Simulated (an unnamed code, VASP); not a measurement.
# Cross-check of Al2O3 (amorphous Al2O3) between VASP and the unnamed code

Wanted: the spread between two codes on one cell, functional and k mesh. The cell is taken from a series of runs on this material, whose earlier steps may have relaxed, scaled, displaced or heated it; both programs get it as it stands.

Method: plane waves, with VASP 6.6.1 beside it; RPBE, in the unnamed code.

### Step 1. Set-up

The cell holds 155 atoms: 62 Al and 93 O. Cell: a = 11.819 Å, b = 11.819 Å, c = 11.819 Å, α = 90.0°, β = 90.0°, γ = 90.0°. As first built, before any earlier steps moved the atoms or strained the cell (in the runner's words): 155 atoms (62 Al, 93 O) placed at random at 3.18 g/cm^3, melted at 5000 K for 10 ps at fixed volume with the Morse and Coulomb pair potential with partial charges (Pedone, Malavasi, Menziani, Cormack and Segre, J. Phys. Chem. B 110, 11780 (2006)). Quenched from 5000 K to 300 K at 20 K/ps and fixed volume, held 5 ps, then minimised at fixed cell.

### Step 2. VASP: single point, RPBE

With cell and atoms fixed, the geometry can't cause a difference; cores, projectors, grids and the points listed under the comparison can.

Lines of VASP's logs that name or quote its potential files are left out.

INCAR

```
SYSTEM = Al2O3
PREC = Accurate
ENCUT = 600
EDIFF = 1E-06
NELM = 120
ISMEAR = 0
SIGMA = 0.01
LREAL = Auto
ALGO = Normal
GGA = RP
NBANDS = 480
LORBIT = 11
LWAVE = .FALSE.
LCHARG = .FALSE.
ISIF = 2
LASPH = .TRUE.
GGA_COMPAT = .FALSE.
EFERMI = MIDGAP
```

POSCAR

```
Al2O3
1.0
   11.8191000000      0.0000000000      0.0000000000
    0.0000000000     11.8191000000      0.0000000000
    0.0000000000      0.0000000000     11.8191000000
Al O
62 93
Direct
    0.6831300000      0.3126200000      0.4721100000
    0.2108700000      0.2601900000      0.5135800000
    0.1576600000      0.3781900000      0.1941400000
    0.0380000000      0.6950000000      0.4342700000
    0.4394400000      0.6227700000      0.1913700000
    0.3458800000      0.8765500000      0.1270700000
    0.1655300000      0.1874000000      0.7666600000
    0.9270500000      0.5371100000      0.2335900000
    0.6250500000      0.4178000000      0.2713600000
    0.8289900000      0.7617800000      0.8390400000
    0.8246900000      0.8159600000      0.0961400000
    0.9117300000      0.3322600000      0.5904400000
    0.9851900000      0.2108800000      0.0622800000
    0.3669700000      0.3767900000      0.3693700000
    0.4369300000      0.5838100000      0.6935600000
    0.8009700000      0.3578300000      0.0452700000
    0.0068400000      0.3228000000      0.3727300000
    0.9264600000      0.0857600000      0.6947500000
    0.9352600000      0.5870200000      0.9876700000
    0.4634200000      0.1541100000      0.4914400000
    0.6939700000      0.6738400000      0.6254600000
    0.5393700000      0.5804300000      0.4451100000
    0.7834100000      0.1934800000      0.2579900000
    0.5351000000      0.4353000000      0.0133700000
    0.0637200000      0.8179000000      0.6953000000
    0.8678700000      0.1134500000      0.4592500000
    0.1290800000      0.4921800000      0.5561700000
    0.5743400000      0.8242800000      0.0645300000
    0.3242300000      0.7885800000      0.5925800000
    0.7047700000      0.0664300000      0.6190500000
[... 119 atom lines left out ...]
    0.0179400000      0.0712100000      0.0213900000
    0.3439300000      0.8923800000      0.2797100000
    0.8187200000      0.5868900000      0.5953800000
    0.5781500000      0.1759500000      0.1311000000
    0.7771500000      0.7134000000      0.2053100000
    0.9437500000      0.8901900000      0.1610300000
```

KPOINTS

```
Automatic mesh
0
Gamma
1 1 1
0 0 0
```

PAW data sets: Al and O (PBE family, release 64).

Started as:

```bash
$ export OMP_NUM_THREADS=4
$ mpirun -np 1 vasp_gam
```

Numbers of over 12 decimals in the logs are rounded to 6 here.

What it wrote:

```text
[banner, memory and clock lines left out]
running    1 mpi-ranks, on    1 nodes
[...]
Offloading initialized ...    1 GPUs detected
[...]
|                                                                             |
|               ----> ADVICE to this user running VASP <----                  |
|                                                                             |
|     You enforced a specific xc type in the INCAR file but a different       |
|     [... a line on the potential file left out ...]
|     I HOPE YOU KNOW WHAT YOU ARE DOING!                                     |
|                                                                             |

 LDA part: xc-table for (Slater+PW92), standard interpolation
 POSCAR, INCAR and KPOINTS ok, starting setup
[...]
entering main loop
       N       E                     dE             d eps       ncg     rms          rms(c)
DAV:   1     0.687967330960E+04    0.68797E+04   -0.47495E+05   968   0.172E+03
DAV:   2    -0.631767344713E+03   -0.75114E+04   -0.72540E+04  1184   0.382E+02
DAV:   3    -0.123055621546E+04   -0.59879E+03   -0.59440E+03  1136   0.112E+02
DAV:   4    -0.124163973315E+04   -0.11084E+02   -0.11038E+02  1112   0.167E+01
[...]
DAV:  16    -0.108618371361E+04   -0.57297E-06   -0.16199E-04  1080   0.289E-02    0.190E-02
DAV:  17    -0.108618371370E+04   -0.92461E-07   -0.69898E-05  1152   0.162E-02    0.934E-03
DAV:  18    -0.108618371357E+04    0.12659E-06   -0.70199E-06  1120   0.482E-03
   1 F= -.10861837E+04 E0= -.10861837E+04  d E =0.000000E+00
```

Hardware: 1 × NVIDIA H100 80GB HBM3 (shared with other runs) with 1 MPI rank × 4 threads of AMD EPYC 7R13 (Zen 3), shared host.

OUTCAR, selected parts (step 2):

```text
  FREE ENERGIE OF THE ION-ELECTRON SYSTEM (eV)
  ---------------------------------------------------
  free  energy   TOTEN  =     -1086.1837135720 eV

  energy  without entropy=    -1086.1837135720  energy(sigma->0) =    -1086.18371357
```

The run ends at a pressure of 4.82 GPa, with forces up to 0.047 eV/Å.

### Step 3. The unnamed code: single point, RPBE

The unnamed code runs on its default PAW (the set named soft_2) files.

The same cell, functional and mesh now go to the unnamed code, which takes its cutoff from its data sets.

input.yaml

```yaml
crystal:
  lattice:
    - [11.8191, 0.0, 0.0]
    - [0.0, 11.8191, 0.0]
    - [0.0, 0.0, 11.8191]
  atoms:
    - { symbol: Al, position: [0.68313, 0.31262, 0.47211] }
    - { symbol: Al, position: [0.21087, 0.26019, 0.51358] }
    - { symbol: Al, position: [0.15766, 0.37819, 0.19414] }
    - { symbol: Al, position: [0.038, 0.695, 0.43427] }
    - { symbol: Al, position: [0.43944, 0.62277, 0.19137] }
    - { symbol: Al, position: [0.34588, 0.87655, 0.12707] }
    - { symbol: Al, position: [0.16553, 0.1874, 0.76666] }
    - { symbol: Al, position: [0.92705, 0.53711, 0.23359] }
    - { symbol: Al, position: [0.62505, 0.4178, 0.27136] }
    - { symbol: Al, position: [0.82899, 0.76178, 0.83904] }
    - { symbol: Al, position: [0.82469, 0.81596, 0.09614] }
    - { symbol: Al, position: [0.91173, 0.33226, 0.59044] }
    - { symbol: Al, position: [0.98519, 0.21088, 0.06228] }
    - { symbol: Al, position: [0.36697, 0.37679, 0.36937] }
    - { symbol: Al, position: [0.43693, 0.58381, 0.69356] }
    - { symbol: Al, position: [0.80097, 0.35783, 0.04527] }
    - { symbol: Al, position: [0.00684, 0.3228, 0.37273] }
    - { symbol: Al, position: [0.92646, 0.08576, 0.69475] }
    - { symbol: Al, position: [0.93526, 0.58702, 0.98767] }
    - { symbol: Al, position: [0.46342, 0.15411, 0.49144] }
    - { symbol: Al, position: [0.69397, 0.67384, 0.62546] }
    - { symbol: Al, position: [0.53937, 0.58043, 0.44511] }
    - { symbol: Al, position: [0.78341, 0.19348, 0.25799] }
    - { symbol: Al, position: [0.5351, 0.4353, 0.01337] }
    - { symbol: Al, position: [0.06372, 0.8179, 0.6953] }
    - { symbol: Al, position: [0.86787, 0.11345, 0.45925] }
    - { symbol: Al, position: [0.12908, 0.49218, 0.55617] }
    - { symbol: Al, position: [0.57434, 0.82428, 0.06453] }
    - { symbol: Al, position: [0.32423, 0.78858, 0.59258] }
    - { symbol: Al, position: [0.70477, 0.06643, 0.61905] }
[... 119 atom lines left out ...]
    - { symbol: O, position: [0.01794, 0.07121, 0.02139] }
    - { symbol: O, position: [0.34393, 0.89238, 0.27971] }
    - { symbol: O, position: [0.81872, 0.58689, 0.59538] }
    - { symbol: O, position: [0.57815, 0.17595, 0.1311] }
    - { symbol: O, position: [0.77715, 0.7134, 0.20531] }
    - { symbol: O, position: [0.94375, 0.89019, 0.16103] }
kpoints:
  mp_grid: { grid: [1, 1, 1] }
hamiltonian:
  xc: rpbe
scf:
  occupations: { method: fixed }
output:
  forces: true
  stress: true
  populations: true
  dos:
    method: { smearing: { sigma: 0.08 } }
    de: 0.1
    projected: { site_lists: { Al: [Al], O: [O] } }
  eigenvalues: true
  write_density: true
  write_potential: true
  volumetric_format: npy
  elf: true
```

Started as:

```bash
$ dft run input.yaml --threads 4 --pin off --max-ram 8192MiB --backend cpu --events-out ev --progress --plain --runs-dir out
```

What it wrote:

```text
Engine: dft, x86_64-unknown-linux-gnu
Pseudopotentials: kind: paw
Pseudopotential: Al, paw, valence charge 3, recommended cutoff 420 eV (normal), Al.paw
Pseudopotential: O, paw, valence charge 6, recommended cutoff 420 eV (normal), O.paw
Functional definition: RPBE
  parameter kappa = 0.804
  parameter beta = 0.066725
  exchange = rpbe_x(kappa = kappa, mu = beta*pi^2/3)
  correlation = pbe_c(beta = beta)
Crystal: 155 atoms, lattice volume = 1651.023 Å³
Basis set: ecut = 420 eV, 32423 PW (Γ), exchange–correlation on 160×160×160 points (8 copies of the dense FFT grid, shifted against one another)
Bands: 527, of which v1, the nominal top of the filled ones, is band 372 counted from 1 (371 counted from 0)
Symmetry: 1 space group operations
Space group: P1 (ITA 1), of the structure as read, at distance tolerance 1.2e-4 Å
k-points: 1
Non-local potential: Al, projectors of the file, l = 0: 2, l = 1: 2, l = 2: 1
Non-local potential: O, projectors of the file, l = 0: 2, l = 1: 2, l = 2: 1
PAW form: soft (Blöchl's): semilocal exchange-correlation on the pseudo side does not see the compensation charge
PAW frozen core: Al, regenerated for the run's functional, and the local potential with it (the file was generated under x = pbe(κ = 0.804, μ = 0.219515), c = pbe(β = 0.066725))
PAW frozen core: O, regenerated for the run's functional, and the local potential with it (the file was generated under x = pbe(κ = 0.804, μ = 0.219515), c = pbe(β = 0.066725))
PAW one-centre angular grid: Al, 110 points (default); XC on 64 Gauss nodes
PAW one-centre angular grid: O, 110 points (default); XC on 64 Gauss nodes
Initial density: superposition of atomic densities (neutral atoms: chi_scale 0, normalization atom), corrected by the library's trained network
Initial wavefunctions: pseudopotential atomic-orbital guess
Functional: x = rpbe, c = pbe(β = 0.066725)
SCF iter   1: F=—  HF=-86648.914793 eV  |F-HF|=—  |Δ(HF+E_count)|=         —  Δρ=4.77e-3  dr2=4.32e-1  ethr=1.77e-3  ⟨swp⟩=5.0  Hψ=1888  notcnv=0  defer=150
preconditioner: auto → Resta (q_TF=auto, 2.389 Å⁻¹)  ε∞=3.4  [insulator: Δε(μ)=3.777 eV  Ē_g=15.959 eV  n_scr=388 (ndim 8)  ℏωp=24.9 eV  f_vac=0.021  ε∞_Penn≈3.4]
SCF iter   2: F=—  HF=-86648.843793 eV  |F-HF|=—  |Δ(HF+E_count)|=   7.10e-2  Δρ=2.37e-3  dr2=5.57e-2  ethr=5.80e-5  ⟨swp⟩=3.0  Hψ=981  notcnv=0  defer=153
SCF iter   3: F=—  HF=-86648.848903 eV  |F-HF|=—  |Δ(HF+E_count)|=   5.11e-3  Δρ=9.68e-4  dr2=1.72e-2  ethr=7.48e-6  ⟨swp⟩=4.0  Hψ=670  notcnv=0  defer=153
SCF iter   4: F=—  HF=-86648.852222 eV  |F-HF|=—  |Δ(HF+E_count)|=   3.32e-3  Δρ=2.31e-4  dr2=8.49e-4  ethr=2.31e-6  ⟨swp⟩=3.0  Hψ=667  notcnv=0  defer=153
SCF iter   5: F=—  HF=-86648.852995 eV  |F-HF|=—  |Δ(HF+E_count)|=   7.73e-4  Δρ=1.63e-4  dr2=3.63e-4  ethr=1.14e-7  ⟨swp⟩=2.0  Hψ=749  notcnv=0  defer=153
SCF iter   6: F=—  HF=-86648.853109 eV  |F-HF|=—  |Δ(HF+E_count)|=   1.14e-4  Δρ=2.64e-5  dr2=1.50e-5  ethr=4.89e-8  ⟨swp⟩=2.0  Hψ=679  notcnv=0  defer=149
SCF iter   7: F=—  HF=-86648.854526 eV  |F-HF|=—  |Δ(HF+E_count)|=   1.42e-3  Δρ=2.32e-5  dr2=6.41e-6  ethr=2.02e-9  ⟨swp⟩=3.0  Hψ=942  notcnv=0  defer=148
SCF iter   8: F=—  HF=-86648.854527 eV  |F-HF|=—  |Δ(HF+E_count)|=   1.28e-6  Δρ=8.07e-6  dr2=7.56e-7  ethr=8.62e-10  ⟨swp⟩=2.0  Hψ=751  notcnv=0  defer=149
SCF iter   9: F=-86648.854528 eV  HF=-86648.854528 eV  |F-HF|=2.05e-8  |Δ(HF+E_count)|=   6.91e-7  Δρ=2.27e-6  dr2=7.42e-8  ethr=1.34e-11  ⟨swp⟩=22.0  Hψ=4992  notcnv=0
SCF 1 converged in 9 iterations: F = -86648.854528 eV  dr2 = 7.42e-8
  greatest PAW one-centre occupation: 0.867 electrons in one spin orbital (limit 2), on the O atom at site 131 (counted from 0), in its partial waves of l = 0
SCF converged after 9 iterations
Free energy (F): -86648.854528 eV
Harris-Foulkes:  -86648.854528 eV  (|F-HF|=2.05e-8)
Internal energy: -86648.854528 eV  (E = F + TS)
E sigma→0 (E₀):  -86648.854528 eV
Fermi energy:    5.867996 eV
--- Per-component energies (eV) ---
  E_band       = -776.289663
  E_kinetic    = 18212.525142
  E_local      = -38457.572222  (includes V_loc(G=0)·N_el)
  E_nonlocal   = 4953.115853
  E_hartree    = 14397.499542
  E_xc         = -9494.178217
  E_vxc        = -10729.261614  (∫ρ·V_xc dr)
  E_paw        = -44035.269402  (= ΣΔE_a)
  E_vpaw       = -3550.314473  (= ΣTr[D̂ρ^β])
  E_aug_tail   = 0.232041  (compensation charges beyond the density's cutoff)
  E_ewald      = -32222.193242
  E_core_change = -3.014023  (= ΣΔE_core)
  E_smearing   = -0.000000  (= −TS)
  E_closure    = -0.000000  (closes the sum)
  Σ components = -86648.854528   (vs F -86648.854528, Δ=0.00e0)
--- Forces (eV/Å), atoms counted from 1 ---
  atom   1  Al    -0.01474766    -0.00946070     0.00247845
  atom   2  Al     0.00875639    -0.01003377     0.00706902
  atom   3  Al     0.00715169    -0.01172873    -0.00060467
[...]
0.485980       7.220904      -0.578801
       -0.413538      -0.578802       5.447758
  P = ⅓ Tr σ = 5.6565 GPa (56.565 kbar)
--- Band table (eV) ---
  k-point 0: bands = [... 368 lower, 5.5833, 5.6906, 5.7447, 5.8680, 9.5527, 11.1597, 11.2506, 11.3720, ... 151 higher]
--- Löwdin populations: 155 sites ---
  site symbol       q [e]
     0     Al      1.6620
     1     Al      1.5968
     2     Al      1.6131
     3     Al      1.6212
     4     Al      1.6458
     5     Al      1.6790
     6     Al      1.6534
     7     Al      1.6682
     8     Al      1.7145
     9     Al      1.6517
    10     Al      1.6102
    11     Al      1.6095
    12     Al      1.5807
    13     Al      1.6337
    14     Al      1.6299
    15     Al      1.6297
    16     Al      1.6054
    17     Al      1.6504
    18     Al      1.6464
    19     Al      1.6181
    20     Al      1.6591
    21     Al      1.6607
    22     Al      1.5885
    23     Al      1.6148
[...]
147      O      6.8282
   148      O      6.8430
   149      O      6.8452
   150      O      6.8408
   151      O      6.8243
   152      O      6.8757
   153      O      6.8331
   154      O      6.8382
  spilling = 0.008298 (of n_electrons = 744.000000)
```

The job ended after 22 s (4 threads of Intel Xeon 6975P-C (Granite Rapids), shared host; peak memory 2.4 GiB).

### Step 4. Differences

Known differences besides the potentials themselves: fixed occupations in the unnamed code, narrow Gaussian smearing in VASP; the cutoff is 420 eV in the unnamed code and 600 eV in VASP (PREC = Accurate, projectors in real space); the unnamed code makes its cores anew for this functional, VASP keeps those of its PBE data sets. Total energies have different zeros and are not compared.

The two programs side by side:

```
              quantity  unnamed  VASP  difference
        pressure (GPa)    5.66   4.82       +0.84
gap on the k mesh (eV)   3.685  3.678      +0.006
```

The largest component of a force difference here is 35 meV/Å. A gap on the mesh is an upper bound, since the band edges may lie between its points.

### Step 5. Outcome

```json
{"difference in gap on the k mesh (single point, RPBE)": "0.0063 eV", "r.m.s. force difference (single point, RPBE)": "11 meV/Å", "difference in pressure (single point, RPBE)": "0.84 GPa"}
```

In words: The r.m.s. force difference is 11 meV/Å (single point, RPBE), within the 12 meV/Å picked in this series as the mark of a large difference. Such differences can come from data sets, numerical settings and the points named under the comparisons, not from the functional's error against experiment.

[Lines on the potential files, build, host, timing and source positions are cut from VASP's logs without a mark.]

[Logs are printed without paths, hosts, clocks, repeated set-up lines and the standing remarks that a program may print on its own settings, such as how far it seeks lower states.]

[Hosts, paths, dates, database ids (printed as entryN), source tags and the programs' standing remarks are cut or masked in the printed files.]

[VASP runs that did not converge can be left out without a line of their own.]
